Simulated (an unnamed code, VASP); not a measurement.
**Ni3Sn2S2 in two plane-wave programs**

Wanted: the spread between two codes on one cell, functional and k mesh. The structure shown is the end of the unnamed-code relaxation below.

Main program and level: unnamed code; plane waves, with VASP 6.6.1 beside it; single point at PBE.

## (1) The starting structure

Symmetry: R-3m, No. 166, trigonal system. Conventional cell: a = 5.558 Å, b = 5.558 Å, c = 13.222 Å, α = 90.00°, β = 90.00°, γ = 120.00°. Nearest to Sn lie 6 Ni at 2.78 Å and 2 S at 2.93 Å. Nearest to Sn lie 6 Ni at 2.73 Å. Nearest to Ni lie 2 S at 2.18 Å. S has 3 Ni at 2.18 Å and 1 Sn at 2.93 Å nearest. Farther neighbours and most contacts between anions are not listed.

## (2) the unnamed code: relaxation, PBE

The unnamed code runs on its default PAW (the set named soft_2) files.

This run makes the geometry at which the two programs are then compared.

input.yaml reads:

```yaml
crystal:
  lattice:
    - [2.72972395, 1.5760068573, 4.3895359142]
    - [-2.72972395, 1.5760068573, 4.3895359142]
    - [0.0, -3.1520137147, 4.3895359142]
  atoms:
    - { symbol: Sn, position: [0.0, 0.0, 0.0] }
    - { symbol: Sn, position: [0.5, 0.5, 0.5] }
    - { symbol: Ni, position: [0.5, 0.5, 0.0] }
    - { symbol: Ni, position: [0.5, 0.0, 0.5] }
    - { symbol: Ni, position: [0.0, 0.5, 0.5] }
    - { symbol: S, position: [0.785, 0.785, 0.785] }
    - { symbol: S, position: [0.215, 0.215, 0.215] }
kpoints:
  mp_grid: { grid: [10, 10, 10] }
scf:
  occupations: { method: fermi_dirac, width: 0.08 }
hamiltonian:
  xc: pbe
  pseudopotentials: { kind: paw }
output:
  forces: true
relax:
  f_tol: 0.01
  max_steps: 50
  cell: {}
```

Launch:

```sh
$ dft run input.yaml --threads 4 --pin off --max-ram 8192MiB --backend cpu --events-out ev --progress --plain --runs-dir out
```

Numbers of over 12 decimals in the logs are rounded to 6 here.

Log:

```text
Engine: dft, aarch64-unknown-linux-gnu
Pseudopotentials: kind: paw
Pseudopotential: Sn, paw, valence charge 14, recommended cutoff 420 eV (normal), Sn.paw
Pseudopotential: Ni, paw, valence charge 18, recommended cutoff 420 eV (normal), Ni.paw
Pseudopotential: S, paw, valence charge 6, recommended cutoff 420 eV (normal), S.paw
Functional definition: PBE
  parameter kappa = 0.804
  parameter beta = 0.066725
  exchange = pbe_x(kappa = kappa, mu = beta*pi^2/3)
  correlation = pbe_c(beta = beta)
Crystal: 7 atoms, lattice volume = 113.304 Å³
Basis set: ecut = 420 eV, 2193 PW (Γ), exchange–correlation on 80×80×80 points (8 copies of the dense FFT grid, shifted against one another)
Bands: 57, of which v1, the nominal top of the filled ones, is band 47 counted from 1 (46 counted from 0)
Symmetry: 12 space group operations
Space group: R-3m (ITA 166), of the structure as read, at distance tolerance 4.8e-5 Å
k-points: 116 of 1000
Non-local potential: Sn, projectors of the file, l = 0: 2, l = 1: 2, l = 2: 2, l = 3: 2
Non-local potential: Ni, projectors of the file, l = 0: 3, l = 1: 2, l = 2: 3, l = 3: 1
Non-local potential: S, projectors of the file, l = 0: 2, l = 1: 2, l = 2: 2
PAW form: soft (Blöchl's): semilocal exchange-correlation on the pseudo side does not see the compensation charge
PAW one-centre angular grid: Sn, 590 points (default); XC on 64 Gauss nodes
PAW one-centre angular grid: Ni, 590 points (default); XC on 64 Gauss nodes
PAW one-centre angular grid: S, 110 points (default); XC on 64 Gauss nodes
Initial density: superposition of atomic densities (neutral atoms: chi_scale 0, normalization atom), corrected by the library's trained network
Initial wavefunctions: pseudopotential atomic-orbital guess
Functional: x = pbe(κ = 0.804, μ = 0.219515), c = pbe(β = 0.066725)
SCF iter   1: F=—  HF=-31374.321540 eV  |F-HF|=—  |Δ(HF+E_count)|=         —  Δρ=3.58e-3  dr2=6.46e-3  ethr=1.77e-3  ⟨swp⟩=7.0  Hψ=25965  notcnv=0  defer=74
preconditioner: auto → Kerker (q_TF=auto, 2.645 Å⁻¹)  [metal: Δε(μ)=0.010 eV  Ē_g=12.721 eV  σ=0.080 eV  W_gap=0.03  n_scr=26 (ndim 8)  ℏωp=29.2 eV  f_vac=0.000  D(μ)=3.69/eV (n_scr^D=26)]
SCF iter   2: F=—  HF=-31374.321027 eV  |F-HF|=—  |Δ(HF+E_count)|=   5.12e-4  Δρ=1.37e-3  dr2=5.02e-4  ethr=6.87e-6  ⟨swp⟩=2.0  Hψ=13038  notcnv=0  defer=122
SCF iter   3: F=—  HF=-31374.321388 eV  |F-HF|=—  |Δ(HF+E_count)|=   3.61e-4  Δρ=5.52e-4  dr2=1.53e-4  ethr=5.34e-7  ⟨swp⟩=2.0  Hψ=8426  notcnv=0  defer=122
SCF iter   4: F=—  HF=-31374.321485 eV  |F-HF|=—  |Δ(HF+E_count)|=   9.70e-5  Δρ=1.09e-4  dr2=1.71e-5  ethr=1.63e-7  ⟨swp⟩=2.7  Hψ=9539  notcnv=0  defer=122
SCF iter   5: F=—  HF=-31374.321474 eV  |F-HF|=—  |Δ(HF+E_count)|=   1.15e-5  Δρ=3.63e-5  dr2=2.74e-6  ethr=1.82e-8  ⟨swp⟩=2.4  Hψ=9245  notcnv=0  defer=122
SCF iter   6: F=—  HF=-31374.321474 eV  |F-HF|=—  |Δ(HF+E_count)|=   2.72e-7  Δρ=2.05e-5  dr2=3.72e-7  ethr=2.91e-9  ⟨swp⟩=2.0  Hψ=9076  notcnv=0  defer=122
SCF iter   7: F=-31374.321474 eV  HF=-31374.321474 eV  |F-HF|=8.87e-9  |Δ(HF+E_count)|=   6.83e-8  Δρ=4.23e-6  dr2=1.68e-8  ethr=1.06e-10  ⟨swp⟩=4.2  Hψ=23591  notcnv=0
SCF 1 converged in 7 iterations: F = -31374.321474 eV  dr2 = 1.68e-8
  greatest PAW one-centre occupation: 1.001 electrons in one spin orbital (limit 2), on the Ni atom at site 2 (counted from 0), in its partial waves of l = 1
relax step   1: F+E_penalty+E_count = -31374.32147354 eV  Δ(F+E_penalty+E_count) = +0.000e0 eV  max|allowed force component| = 7.332e-1 eV/Å  Δτ_max = 0.0000 Å  P = +1.413 GPa  Ω = 113.304 Å³  (7 SCF iters, dr2 threshold 1.00e-7 eV, accepted)
[...]
relax step   3: F+E_penalty+E_count = -31374.39634243 eV  Δ(F+E_penalty+E_count) = -1.222e-2 eV  max|allowed force component| = 9.709e-2 eV/Å  Δτ_max = 0.0051 Å  P = -0.370 GPa  Ω = 117.984 Å³  energy of the carried Pulay correction = -1.598e-3 eV  (6 SCF iters, dr2 threshold 7.00e-7 eV, accepted)
[...]
relax step   4: F+E_penalty+E_count = -31374.40096746 eV  Δ(F+E_penalty+E_count) = -4.625e-3 eV  max|allowed force component| = 4.940e-3 eV/Å  Δτ_max = 0.0042 Å  P = +0.144 GPa  Ω = 117.728 Å³  energy of the carried Pulay correction = -1.513e-3 eV  (6 SCF iters, dr2 threshold 7.00e-7 eV, accepted)
[...]
relax step   5: F+E_penalty+E_count = -31374.40099510 eV  Δ(F+E_penalty+E_count) = -2.764e-5 eV  max|allowed force component| = 2.677e-5 eV/Å  Δτ_max = 0.0011 Å  P = +0.015 GPa  Ω = 117.927 Å³  energy of the carried Pulay correction = -1.579e-3 eV  (6 SCF iters, dr2 threshold 5.34e-8 eV, accepted)
[...]
relax step   6: F+E_penalty+E_count = -31374.40239446 eV  Δ(F+E_penalty+E_count) = -1.399e-3 eV  max|allowed force component| = 1.341e-4 eV/Å  Δτ_max = 0.0000 Å  P = +0.007 GPa  Ω = 117.927 Å³  stress off target by 9.29e-3 GPa  SCF on the basis re-selected at this cell (its energy is not comparable with the rows above)  (6 SCF iters)
basis re-selected at this cell: Δ(F+E_penalty+E_count) = -1.399e-3 eV, ΔP = -0.008 GPa vs the last step (what re-selecting the basis moved, of the pressure what is left beyond the Pulay correction that the steps carried, after the strain that the cell walked since its last selection, with what the two solves' SCF thresholds leave and, on support functions, any second-order correction that the steps lacked; it is no m [...]
SCF converged after 6 iterations
Free energy (F): -31374.402394 eV
Harris-Foulkes:  -31374.402394 eV  (|F-HF|=7.28e-12)
Internal energy: -31374.325661 eV  (E = F + TS)
E sigma→0 (E₀):  -31374.364028 eV
Entropy (-TS):   -0.076734 eV (-10.962 meV/atom)
Fermi energy:    12.586955 eV
--- Per-component energies (eV) ---
  E_band       = -1212.747062
  E_kinetic    = 1441.843475
  E_local      = -16205.843557  (includes V_loc(G=0)·N_el)
  E_nonlocal   = 1912.469569
  E_hartree    = 7327.132384
  E_xc         = -1214.478812
  E_vxc        = -696.122149  (∫ρ·V_xc dr)
  E_paw        = -14375.019391  (= ΣΔE_a)
  E_vpaw       = -2319.361432  (= ΣTr[D̂ρ^β])
  E_aug_tail   = 0.001512  (compensation charges beyond the density's cutoff)
  E_ewald      = -10260.430843
  E_smearing   = -0.076734  (= −TS)
  E_closure    = 0.000000  (closes the sum)
  Σ components = -31374.402394   (vs F -31374.402394, Δ=0.00e0)
--- Forces (eV/Å), atoms counted from 1 ---
  atom   1  Sn     0.00000000     0.00000000    -0.00000000
  atom   2  Sn     0.00000000     0.00000000     0.00000000
  atom   3  Ni    -0.00000000    -0.00000000    -0.00000000
  atom   4  Ni     0.00000000     0.00000000     0.00000000
  atom   5  Ni     0.00000000     0.00000000     0.00000000
  atom   6  S     -0.00000000     0.00000000    -0.00013412
  atom   7  S      0.00000000    -0.00000000     0.00013412
  max |Σ_I F_I| component: 9.25e-18 eV/Å
--- Stress (GPa, compression-positive) ---
        0.009294       0.000000      -0.000000
        0.000000       0.009294       0.000000
       -0.000000       0.000000       0.002940
  P = ⅓ Tr σ = 0.0072 GPa (0.072 kbar)
--- Relaxed structure (5 steps of the walk, 5 accepted, 1 SCFs on fresh bases) ---
  F+E_penalty+E_count = -31374.40239446 eV   max|allowed force component| = 1.341e-4 eV/Å   (the final SCF, on the basis selected at the relaxed cell)
  cell:  # Å, volume = 117.9271 Å³
    - [2.779250, 1.604601, 4.407252]
    - [-2.779250, 1.604601, 4.407252]
    - [0, -3.209201, 4.407252]
  atoms:
    - { symbol: Sn, position: [0, 0, 0] }
    - { symbol: Sn, position: [0.500000, 0.500000, 0.5] }
    - { symbol: Ni, position: [0.5, 0.5, 0.0] }
    - { symbol: Ni, position: [0.500000, -5.551115123125783e-17, 0.500000] }
    - { symbol: Ni, position: [-5.551115123125783e-17, 0.500000, 0.500000] }
    - { symbol: S, position: [0.778741, 0.778741, 0.778741] }
    - { symbol: S, position: [0.221259, 0.221259, 0.221259] }
```

The job ended after 69 s (4 threads of Arm Neoverse V1, shared host; peak memory 0.9 GiB).

## (3) VASP: single point, PBE

The same cell, functional, mesh and smearing now go to VASP, with its own data sets and cutoff.

Lines of VASP's logs that name or quote its potential files are left out.

INCAR reads:

```
SYSTEM = Ni3Sn2S2
PREC = Accurate
ENCUT = 400
EDIFF = 1E-06
NELM = 100
ISMEAR = -1
SIGMA = 0.08
LREAL = .FALSE.
ALGO = Normal
GGA = PE
NBANDS = 43
LASPH = .TRUE.
LORBIT = 11
LWAVE = .FALSE.
LCHARG = .FALSE.
KPAR = 2
ISIF = 2
```

POSCAR reads:

```
Ni3Sn2S2
1.0
    2.7792496724      1.6046005465      4.4072516873
   -2.7792496724      1.6046005465      4.4072516873
    0.0000000000     -3.2092010930      4.4072516873
Sn Ni S
2 3 2
Direct
    0.0000000000      0.0000000000      0.0000000000
    0.5000000000      0.5000000000      0.5000000000
    0.5000000000      0.5000000000      0.0000000000
    0.5000000000      0.0000000000      0.5000000000
    0.0000000000      0.5000000000      0.5000000000
    0.7787408225      0.7787408225      0.7787408225
    0.2212591775      0.2212591775      0.2212591775
```

KPOINTS reads:

```
Automatic mesh
0
Gamma
10 10 10
0 0 0
```

The projector-augmented-wave data sets are Sn_d, Ni and S (PBE family, release 64).

Launch:

```sh
$ mpirun -np 2 vasp_std
```

Log:

```text
[banner, memory and clock lines left out]
running    2 mpi-ranks, on    1 nodes
 distrk:  each k-point on    1 cores,    2 groups
 distr:  one band on    1 cores,    1 groups

 POSCAR found type information on POSCAR SnNiS
 POSCAR found :  3 types and       7 ions
 LDA part: xc-table for (Slater+PW92), standard interpolation
 POSCAR, INCAR and KPOINTS ok, starting setup
 FFT: planning ... GRIDC
 FFT: planning ... GRID_SOFT
 FFT: planning ... GRID
 WAVECAR not read
 entering main loop
       N       E                     dE             d eps       ncg     rms          rms(c)
DAV:   1     0.625477995736E+03    0.62548E+03   -0.27179E+04 10067   0.197E+03
DAV:   2     0.602631310708E+02   -0.56521E+03   -0.54968E+03  9976   0.510E+02
DAV:   3    -0.316755150195E+02   -0.91939E+02   -0.89382E+02 10870   0.195E+02
DAV:   4    -0.377613794536E+02   -0.60859E+01   -0.59828E+01 11456   0.511E+01
DAV:   5    -0.379634287907E+02   -0.20205E+00   -0.20168E+00 12489   0.915E+00    0.206E+01
DAV:   6    -0.425508899814E+02   -0.45875E+01   -0.53281E+01 11143   0.885E+01    0.266E+01
DAV:   7    -0.350368710728E+02    0.75140E+01   -0.19936E+01 11312   0.692E+01    0.658E+00
DAV:   8    -0.352056299818E+02   -0.16876E+00   -0.40179E+00 13856   0.137E+01    0.425E+00
DAV:   9    -0.350773127048E+02    0.12832E+00   -0.69968E-01 12027   0.962E+00    0.711E-01
DAV:  10    -0.350789820236E+02   -0.16693E-02   -0.43018E-02 10952   0.145E+00    0.646E-01
DAV:  11    -0.350782925598E+02    0.68946E-03   -0.31309E-03 13894   0.444E-01    0.364E-01
DAV:  12    -0.350781617346E+02    0.13083E-03   -0.13062E-03 13774   0.285E-01    0.804E-02
DAV:  13    -0.350781912562E+02   -0.29522E-04   -0.25597E-04 11574   0.102E-01    0.682E-02
DAV:  14    -0.350781944406E+02   -0.31844E-05   -0.16252E-05 10965   0.207E-02    0.312E-02
DAV:  15    -0.350781949579E+02   -0.51735E-06   -0.94513E-06 12124   0.271E-02
   1 F= -.35078195E+02 E0= -.35040051E+02  d E =-.762873E-01
```

Hardware: 2 MPI ranks of AMD EPYC 9R45 (Zen 5), shared host.

From OUTCAR (step 3):

```text
ion  position               nearest neighbor table
   1  0.000  0.000  0.000-   4 2.78   5 2.78   5 2.78   4 2.78   3 2.78   3 2.78   6 2.93   7 2.93

  LATTYP: Found a trigonal (rhomboedric) cell.
 ALAT       =     5.4518656523
 COS(alpha) =     0.4802496008

 Subroutine GETGRP returns: Found 12 space group operations
 (whereof 12 operations were pure point group operations)

The static configuration has the point symmetry D_3d.

 Found    116 irreducible k-points:

   k-points           NKPTS =    116   k-points in BZ     NKDIM =    116   number of bands    NBANDS=     43

   dimension x,y,z NGX =    36 NGY =   36 NGZ =   36
   dimension x,y,z NGXF=    72 NGYF=   72 NGZF=   72

   ENCUT  =  400.0 eV  29.40 Ry    5.42 a.u.   8.89  8.89  8.89*2*pi/ulx,y,z

   NELECT =      70.0000    total number of electrons

 k-points in reciprocal lattice and weights: Automatic mesh
   0.00000000  0.00000000  0.00000000       0.001
   0.10000000  0.00000000  0.00000000       0.006
   0.20000000  0.00000000  0.00000000       0.006
   0.30000000  0.00000000  0.00000000       0.006
   0.40000000  0.00000000  0.00000000       0.006
   0.50000000 -0.00000000  0.00000000       0.003
   0.10000000  0.10000000  0.00000000       0.006
   0.20000000  0.10000000  0.00000000       0.012
   0.30000000  0.10000000  0.00000000       0.012
[...]
-0.40000000  0.50000000  0.40000000       0.006
   0.50000000  0.50000000  0.50000000       0.001

 average (electrostatic) potential at core
       1 -98.6825       2 -98.7754       3 -82.9817       4 -82.9817       5 -82.9817
       6 -83.9018       7 -83.9018

 E-fermi :   8.4577

 k-point     1 :       0.0000    0.0000    0.0000
  band No.  band energies     occupation
    ...
     33       7.1129      2.00000
     34       7.7121      1.99982
     35       7.9545      1.99629
     36       8.1642      1.95023
     37       8.1642      1.95023
     38       8.5757      0.37229
     39      11.4575      0.00000
     40      11.4575      0.00000
     41      11.7233      0.00000
     42      11.7233      0.00000
    ...

 k-point     2 :       0.1000    0.0000    0.0000
  band No.  band energies     occupation
    ...
     33       7.1514      2.00000
     34       7.7478      1.99972
     35       8.0407      1.98915
     36       8.2057      1.91772
     37       8.3690      1.50354
     38       8.6381      0.18973
     39      11.2185      0.00000
     40      11.2414      0.00000
     41      11.8077      0.00000
     42      12.0907      0.00000
    ...

 k-point     3 :       0.2000    0.0000    0.0000
  band No.  band energies     occupation
    ...
     32       7.1596      2.00000
     33       7.2367      2.00000
     34       7.8601      1.99886
     35       8.0506      1.98774
     36       8.3547      1.56725
     37       8.7793      0.03523
     38       9.1321      0.00044
     39      10.7808      0.00000
     40      11.0054      0.00000
     41      11.8398      0.00000
    ...

  Total       -0.1170172     -0.1170172     -0.0240720      0.0000000      0.0000000     -0.0000000
  in kB       -1.5898149     -1.5898149     -0.3270463      0.0000000      0.0000000     -0.0000000
  external PRESSURE =      -1.1688920 kB  Pullay stress =       0.0000000 kB

  energy-cutoff  :      400.00
  volume of cell :      117.93
      direct lattice vectors                 reciprocal lattice vectors
     2.779249672  1.604600546  4.407251687     0.179904672  0.103868011  0.075632924
    -2.779249672  1.604600546  4.407251687    -0.179904672  0.103868011  0.075632924
     0.000000000 -3.209201093  4.407251687     0.000000000 -0.207736021  0.075632924

 POSITION                                       TOTAL-FORCE (eV/Angst)
 -----------------------------------------------------------------------------------
      0.00000      0.00000      0.00000         0.000000     -0.000000     -0.000000
      0.00000      0.00000      6.61088        -0.000000     -0.000000     -0.000000
      0.00000      1.60460      4.40725        -0.000000      0.000000     -0.000000
      1.38962     -0.80230      4.40725         0.000000      0.000000     -0.000000
     -1.38962     -0.80230      4.40725         0.000000     -0.000000     -0.000000
      0.00000      0.00000     10.29632         0.000000     -0.000000      0.007186
      0.00000      0.00000      2.92543         0.000000      0.000000     -0.007186
 -----------------------------------------------------------------------------------
    total drift:                               -0.000000     -0.000000      0.000000

  FREE ENERGIE OF THE ION-ELECTRON SYSTEM (eV)
  ---------------------------------------------------
  free  energy   TOTEN  =       -35.0781949579 eV

  energy  without entropy=      -35.0019076675  energy(sigma->0) =      -35.04005131

 total charge
# of ion       s       p       d       tot
------------------------------------------
    1        1.262   0.891  10.008  12.161
    2        1.241   0.922  10.009  12.172
    3        0.431   0.489   8.460   9.380
    4        0.431   0.489   8.460   9.380
    5        0.431   0.489   8.460   9.380
    6        1.338   2.344   0.000   3.682
    7        1.338   2.344   0.000   3.682
--------------------------------------------------
tot          6.471   7.968  45.398  59.837

[... 3 further parts left out ...]
```

This run has no spin polarisation, so a moment on Ni, if there is one, isn't seen.

## (4) Side by side

Known differences besides the potentials themselves: the data sets hold 94 valence electrons in the unnamed code (default PAW (the set named soft_2) files) and 70 in VASP; the cutoff is 420 eV in the unnamed code and 400 eV in VASP; the unnamed code's pressure holds a Pulay correction, VASP's none. Total energies have different zeros and are not compared.

The two programs side by side:

```tsv
quantity	unnamed code	VASP	difference
pressure (GPa)	0.01	-0.12	+0.12
```

At this near-relaxed geometry the largest component of a force difference is 7 meV/Å.

## (5) Further runs

Further runs change the set-up of one program: the unnamed code's method, potentials or start, or VASP's data sets, cutoff or form of LDA. The table gives the unnamed code less VASP for each quantity, since a change that brings one quantity closer may part another.

```tsv
run	r.m.s. force difference (meV/Å)	pressure (GPa)
as above	2.3	0.12
VASP with the data sets Sn_d_GW, Ni_sv_GW and S_GW and a cutoff of 630 eV	11	0.83
VASP with the data sets Sn_d, Ni and S_h and a cutoff of 650 eV	9.1	-0.071
```

## (6) Outcome

```json
{"difference in pressure (single point, PBE)": "0.12 GPa"}
```

**Reading.** The difference in pressure is 0.12 GPa (single point, PBE), within the 1 GPa picked in this series as the mark of a large difference. Single point, PBE, VASP with the data sets Sn_d_GW, Ni_sv_GW and S_GW and a cutoff of 630 eV: r.m.s. force difference goes from 2.3 to 11 meV/Å; the difference in pressure goes from 0.12 to 0.83 GPa. Single point, PBE, VASP with the data sets Sn_d, Ni and S_h and a cutoff of 650 eV: r.m.s. force difference goes from 2.3 to 9.1 meV/Å; the difference in pressure goes from 0.12 to -0.071 GPa. How closely two codes agree says nothing of how well the functional describes the real material.

[Lines on the potential files, build, host, timing and source positions are cut from VASP's logs without a mark.]

[Logs are printed without paths, hosts, clocks, repeated set-up lines and the standing remarks that a program may print on its own settings, such as how far it seeks lower states.]

[Hosts, paths, dates, database ids (printed as entryN), source tags and the programs' standing remarks are cut or masked in the printed files.]
